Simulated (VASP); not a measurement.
# YBRh3 (Pm-3m) in VASP: a series of runs

Runs on YBRh3. Level: r2SCAN. Tasks: single point.

Program: VASP 6.6.1. These are calculated values, not measurements. Logs are shortened: lines on timing, memory, paths and dates and some standing lists are left out, and cuts for length are marked.

**1. The cell of the first run**

The structure is cubic, space group Pm-3m (No. 221). The conventional cell has a = 4.091 Å, b = 4.091 Å, c = 4.091 Å, α = 90.00°, β = 90.00°, γ = 90.00°. Y (site symmetry m-3m) has 12 Rh at 2.89 Å and 8 B at 3.54 Å within 3.8 Å. Within 2.7 Å of B (site symmetry m-3m) lie 6 Rh at 2.05 Å. Within 2.7 Å of Rh (site symmetry 4/mmm) lie 2 B at 2.05 Å.

**2. Single point, r2SCAN**

File POSCAR:

```
YBRh3
1.0
    4.0911525400      0.0000000000      0.0000000000
    0.0000000000      4.0911525400      0.0000000000
    0.0000000000      0.0000000000      4.0911525400
Y B Rh
1 1 3
Direct
    0.0000000000      0.0000000000      0.0000000000
    0.5000000000      0.5000000000      0.5000000000
    0.0000000000      0.5000000000      0.5000000000
    0.5000000000      0.0000000000      0.5000000000
    0.5000000000      0.5000000000      0.0000000000
```

File INCAR.step1:

```
SYSTEM = YBRh3
PREC = Accurate ; ENCUT = 520
ISMEAR = -1 ; SIGMA = 0.1
LREAL = .FALSE. ; LASPH = .TRUE.
NELM = 60 ; NBANDS = 38
GGA = PE ; ALGO = Normal
EDIFF = 1E-4 ; LWAVE = .TRUE.
LCHARG = .FALSE.
```

File INCAR.step2:

```
SYSTEM = YBRh3
PREC = Accurate ; ENCUT = 520
EDIFF = 1E-6 ; ISMEAR = -1
SIGMA = 0.1 ; LREAL = .FALSE.
LASPH = .TRUE. ; NELM = 60
ALGO = Normal ; ISIF = 2
LWAVE = .FALSE. ; LCHARG = .FALSE.
METAGGA = R2SCAN ; LMIXTAU = .TRUE.
NBANDS = 38 ; ISTART = 1
```

File KPOINTS:

```
regular mesh
0
G
  8 8 8
  0 0 0
```

Potentials or basis: VASP PAW PBE potentials, release 64 (Y_sv, B, Rh_pv).

Command:

```bash
$ cat potpaw_PBE.64/Y_sv/POTCAR potpaw_PBE.64/B/POTCAR potpaw_PBE.64/Rh_pv/POTCAR > POTCAR
$ cp INCAR.step1 INCAR
$ mpirun -np 1 vasp_std > vasp.out
$ cp INCAR.step2 INCAR
$ mpirun -np 1 vasp_std > vasp.out
```

OUTCAR:

```text
SYSTEM = YBRh3
   PREC = Accurate
   ENCUT = 520
   EDIFF = 1E-6
   ISMEAR = -1
   LREAL = .FALSE.
   LASPH = .TRUE.
   NELM = 60
   ISIF = 2
   METAGGA = R2SCAN
   ISTART = 1

 ion  position               nearest neighbor table
   1  0.000  0.000  0.000-   3 2.89   4 2.89   5 2.89   3 2.89   4 2.89   3 2.89   5 2.89   3 2.89
                             4 2.89   5 2.89   4 2.89   5 2.89
   2  0.500  0.500  0.500-   3 2.05   4 2.05   5 2.05   5 2.05   4 2.05   3 2.05
   3  0.000  0.500  0.500-   2 2.05   2 2.05   4 2.89   5 2.89   1 2.89   5 2.89   1 2.89   4 2.89
                             1 2.89   1 2.89   4 2.89   5 2.89   5 2.89   4 2.89
   4  0.500  0.000  0.500-   2 2.05   2 2.05   3 2.89   5 2.89   1 2.89   5 2.89   1 2.89   3 2.89
                             5 2.89   5 2.89   1 2.89   3 2.89   1 2.89   3 2.89
   5  0.500  0.500  0.000-   2 2.05   2 2.05   3 2.89   4 2.89   1 2.89   3 2.89   4 2.89   1 2.89
                             4 2.89   4 2.89   1 2.89   3 2.89   3 2.89   1 2.89

  LATTYP: Found a simple cubic cell.
 ALAT       =     4.0911525400

  Lattice vectors:

 A1 = (   4.0911525400,   0.0000000000,   0.0000000000)
 A2 = (   0.0000000000,   4.0911525400,   0.0000000000)
 A3 = (   0.0000000000,   0.0000000000,   4.0911525400)

Analysis of symmetry for initial positions (statically):
=====================================================================
 Subroutine PRICEL returns:
 Original cell was already a primitive cell.

 Routine SETGRP: Setting up the symmetry group for a
 simple cubic supercell.

 Subroutine GETGRP returns: Found 48 space group operations
 (whereof 48 operations were pure point group operations)
 out of a pool of 48 trial point group operations.

The static configuration has the point symmetry O_h .

Analysis of symmetry for dynamics (positions and initial velocities):
=====================================================================
 Subroutine PRICEL returns:
 Original cell was already a primitive cell.

 Routine SETGRP: Setting up the symmetry group for a
 simple cubic supercell.

 Subroutine GETGRP returns: Found 48 space group operations
 (whereof 48 operations were pure point group operations)
 out of a pool of 48 trial point group operations.

The dynamic configuration has the point symmetry O_h .

 Subroutine INISYM returns: Found 48 space group operations
 (whereof 48 operations are pure point group operations),
 and found     1 'primitive' translations

----------------------------------------------------------------------------------------

                                     Primitive cell

  volume of cell :      68.4758

  direct lattice vectors                    reciprocal lattice vectors
     4.091152540  0.000000000  0.000000000     0.244429898  0.000000000  0.000000000
     0.000000000  4.091152540  0.000000000     0.000000000  0.244429898  0.000000000
     0.000000000  0.000000000  4.091152540     0.000000000  0.000000000  0.244429898

  length of vectors
     4.091152540  4.091152540  4.091152540     0.244429898  0.244429898  0.244429898

  position of ions in fractional coordinates (direct lattice)
     0.000000000  0.000000000  0.000000000
     0.500000000  0.500000000  0.500000000
     0.000000000  0.500000000  0.500000000
     0.500000000  0.000000000  0.500000000
     0.500000000  0.500000000  0.000000000

  ion indices of the primitive-cell ions
   primitive index   ion index
                 1           1
                 2           2
                 3           3
                 4           4
                 5           5

----------------------------------------------------------------------------------------

 KPOINTS: regular mesh

Automatic generation of k-mesh.
 Grid dimensions read from file:
 generate k-points for:    8    8    8

 Generating k-lattice:

  Cartesian coordinates                     Fractional coordinates (reciprocal lattice)
     0.030553737  0.000000000  0.000000000     0.125000000  0.000000000  0.000000000
     0.000000000  0.030553737  0.000000000     0.000000000  0.125000000  0.000000000
     0.000000000  0.000000000  0.030553737     0.000000000  0.000000000  0.125000000

  Length of vectors
     0.030553737  0.030553737  0.030553737

  Shift w.r.t. Gamma in fractional coordinates (k-lattice)
     0.000000000  0.000000000  0.000000000

 Subroutine IBZKPT returns following result:
 ===========================================

 Found     35 irreducible k-points:

 Following reciprocal coordinates:
            Coordinates               Weight
  0.000000  0.000000  0.000000      1.000000
  0.125000  0.000000  0.000000      6.000000
  0.250000  0.000000  0.000000      6.000000
  0.375000  0.000000  0.000000      6.000000
  0.500000  0.000000  0.000000      3.000000
  0.125000  0.125000  0.000000     12.000000
[... 16 lines left out ...]
  0.375000  0.375000  0.125000     24.000000
  0.500000  0.375000  0.125000     24.000000
 [... further k-points ...]
   k-points           NKPTS =     35   k-points in BZ     NKDIM =     35   number of bands    NBANDS=     38
   number of dos      NEDOS =    301   number of ions     NIONS =      5
   total plane-waves  NPLWV =  27000
   dimension x,y,z NGX =    30 NGY =   30 NGZ =   30
   dimension x,y,z NGXF=    60 NGYF=   60 NGZF=   60
   ions per type =               1   1   3
   NGX,Y,Z   is equivalent  to a cutoff of  12.19, 12.19, 12.19 a.u.
   NGXF,Y,Z  is equivalent  to a cutoff of  24.38, 24.38, 24.38 a.u.
 SYSTEM =  YBRh3
   PREC   = accura    normal or accurate (medium, high low for compatibility)
   ISTART =      1    job   : 0-new  1-cont  2-samecut
   ICHARG =      0    charge: 1-file 2-atom 10-const
   ISPIN  =      1    spin polarized calculation?
   LNONCOLLINEAR =      F non collinear calculations
   LSORBIT =      F    spin-orbit coupling
   LASPH  =      T    aspherical Exc in radial PAW
   ENCUT  =  520.0 eV  38.22 Ry    6.18 a.u.   7.61  7.61  7.61*2*pi/ulx,y,z
   NELM   =     60;   NELMIN=  2; NELMDL=  0     # of ELM steps
   EDIFF  = 0.1E-05   stopping-criterion for ELM
   LREAL  =      F    real-space projection
   EDIFFG = 0.1E-04   stopping-criterion for IOM
   NSW    =      0    number of steps for IOM
   IBRION =     -1    ionic relax: 0-MD 1-quasi-New 2-CG
   NFREE  =      0    steps in history (QN), initial steepest desc. (CG)
   ISIF   =      2    stress and relaxation
   ISYM   =      2    0-nonsym 1-usesym 2-fastsym
   POTIM  = 0.5000    time-step for ionic-motion
   TEBEG  =    0.0;   TEEND  =   0.0 temperature during run
   PSTRESS=    0.0 pullay stress
   NELECT =      59.0000    total number of electrons
   NUPDOWN=      -1.0000    fix difference up-down
   EMIN   =  10.00;   EMAX   =-10.00  energy-range for DOS
   EFERMI =   0.00;   METHOD = LEGACY
   ISMEAR =    -1;   SIGMA  =   0.10  broadening in eV -4-tet -1-fermi 0-gaus
   EFERMI_NEDOS =   21; number of points for ismear=-14 and -15
   IALGO  =     38    algorithm
   IMIX   =      4    mixing-type and parameters
     AMIX     =   0.40;   BMIX     =  1.00
     AMIX_MAG =   1.60;   BMIX_MAG =  1.00
  volume/ion in A,a.u.               =      13.70        92.42
  Fermi-wavevector in a.u.,A,eV,Ry     =   1.557805  2.943825 33.018036  2.426757
  Thomas-Fermi vector in A             =   2.661402
   LORBIT       =      0    0 simple, 1 ext, 2 COOP (PROOUT), +10 PAW based schemes
   METAGGA = R2SCAN    functional components
   LHFCALC =     F    Hartree Fock is set to
   AEXX    =    0.0000 exact exchange contribution
   IVDW    =     0    specifies the selected vdW correction
   LEPSILON=     F    determine dielectric tensor
   LRPA    =     F    only Hartree local field effects (RPA)
 non-spin polarized calculation
  energy-cutoff  :      520.00
  volume of cell :       68.48
 maximum number of plane-waves:      1860
   NGX = 15   NGY = 15   NGZ = 15

 number of electron      59.0000039 magnetization

 Free energy of the ion-electron system (eV)
  ---------------------------------------------------
  ext. energy  EPLUGINS =         0.00000000
  ---------------------------------------------------
  free energy    TOTEN  =      -104.07188670 eV

  energy without entropy =     -103.97963261  energy(sigma->0) =     -104.02575966

 E-fermi :   9.1701     XC(G=0): -14.0484

 val. band max:        9.1688049514   @ k =   0.3750   0.3750   0.2500
 cond. band min:       9.1723863961   @ k =   0.5000   0.5000   0.3750
 fundamental gap:      0.0035814447
 Fermi energy:         9.1700678796

 k-point     1 :       0.0000    0.0000    0.0000
  band No.  band energies     occupation
      1     -38.8719      2.00000
      2     -38.8719      2.00000
      3     -38.8719      2.00000
      4     -38.3226      2.00000
      5     -38.3226      2.00000
      6     -38.3226      2.00000
[... 30 lines left out ...]
     37      15.8045      0.00000
     38      17.6705      0.00000

 k-point     2 :       0.1250    0.0000    0.0000
  band No.  band energies     occupation
      1     -38.8693      2.00000
      2     -38.8693      2.00000
      3     -38.8668      2.00000
      4     -38.3295      2.00000
      5     -38.3241      2.00000
      6     -38.3241      2.00000
[... 30 lines left out ...]
     37      15.7565      0.00000
     38      17.3749      0.00000

 k-point     3 :       0.2500    0.0000    0.0000
  band No.  band energies     occupation
      1     -38.8628      2.00000
      2     -38.8628      2.00000
      3     -38.8539      2.00000
      4     -38.3466      2.00000
      5     -38.3297      2.00000
      6     -38.3297      2.00000
[... 30 lines left out ...]
     37      15.6508      0.00000
     38      17.1096      0.00000

 k-point     4 :       0.3750    0.0000    0.0000
  band No.  band energies     occupation
      1     -38.8561      2.00000
      2     -38.8561      2.00000
      3     -38.8401      2.00000
      4     -38.3646      2.00000
      5     -38.3364      2.00000
      6     -38.3364      2.00000
[... 30 lines left out ...]
     37      15.5575      0.00000
     38      17.2996      0.00000
[... 703 lines left out ...]
      4     -38.4304      2.00000
      5     -38.3850      2.00000
      6     -38.3626      2.00000
[... 30 lines left out ...]
     37      14.7256      0.00000
     38      16.5928      0.00000

 k-point    23 :       0.3750    0.3750    0.1250
  band No.  band energies     occupation
      1     -38.9764      2.00000
      2     -38.8092      2.00000
      3     -38.7260      2.00000
      4     -38.4458      2.00000
      5     -38.3798      2.00000
      6     -38.3783      2.00000
[... 30 lines left out ...]
     37      15.1214      0.00000
     38      16.2405      0.00000

 k-point    24 :       0.5000    0.3750    0.1250
  band No.  band energies     occupation
      1     -38.9842      2.00000
      2     -38.8065      2.00000
      3     -38.7146      2.00000
      4     -38.4545      2.00000
      5     -38.3853      2.00000
      6     -38.3789      2.00000
[... 30 lines left out ...]
     37      15.2214      0.00000
     38      16.2508      0.00000

 [... further k-points ...]
[... 5 lines left out ...]
  --------------------------------------------------------------------------------------
  -------------------------------------------------------------------------------------
  Total        6.1799292      6.1799292      6.1799292     -0.0000000     -0.0000000      0.0000000
  in kB      144.5962616    144.5962616    144.5962616     -0.0000000     -0.0000000      0.0000000
  external PRESSURE =     144.5962616 kB  Pullay stress =       0.0000000 kB

 VOLUME and BASIS-vectors are now :
 -----------------------------------------------------------------------------
  energy-cutoff  :      520.00
  volume of cell :       68.48
      direct lattice vectors                 reciprocal lattice vectors
     4.091152540  0.000000000  0.000000000     0.244429898  0.000000000  0.000000000
     0.000000000  4.091152540  0.000000000     0.000000000  0.244429898  0.000000000
     0.000000000  0.000000000  4.091152540     0.000000000  0.000000000  0.244429898

 POSITION                                       TOTAL-FORCE (eV/Angst)
 -----------------------------------------------------------------------------------
      0.00000      0.00000      0.00000         0.000000      0.000000      0.000000
      2.04558      2.04558      2.04558         0.000000      0.000000      0.000000
      0.00000      2.04558      2.04558         0.000000      0.000000      0.000000
      2.04558      0.00000      2.04558         0.000000      0.000000      0.000000
      2.04558      2.04558      0.00000         0.000000      0.000000      0.000000
 -----------------------------------------------------------------------------------
    total drift:                                0.000000      0.000000     -0.000000

  FREE ENERGIE OF THE ION-ELECTRON SYSTEM (eV)
  ---------------------------------------------------
  free  energy   TOTEN  =      -104.0718867023 eV

  energy  without entropy=     -103.9796326125  energy(sigma->0) =     -104.02575966
```

Run time: 5.2 min. Hardware: 1 thread of Oxide Virtual Turin-like, shared host; peak memory 0.2 GiB.

What came out:

- Free energy: -104.0719 eV
- Pressure: 14.5 GPa

Caveat: the PAW data sets were made with another functional, which shifts forces and pressure a little.

(Continued in part 2 of 2.)
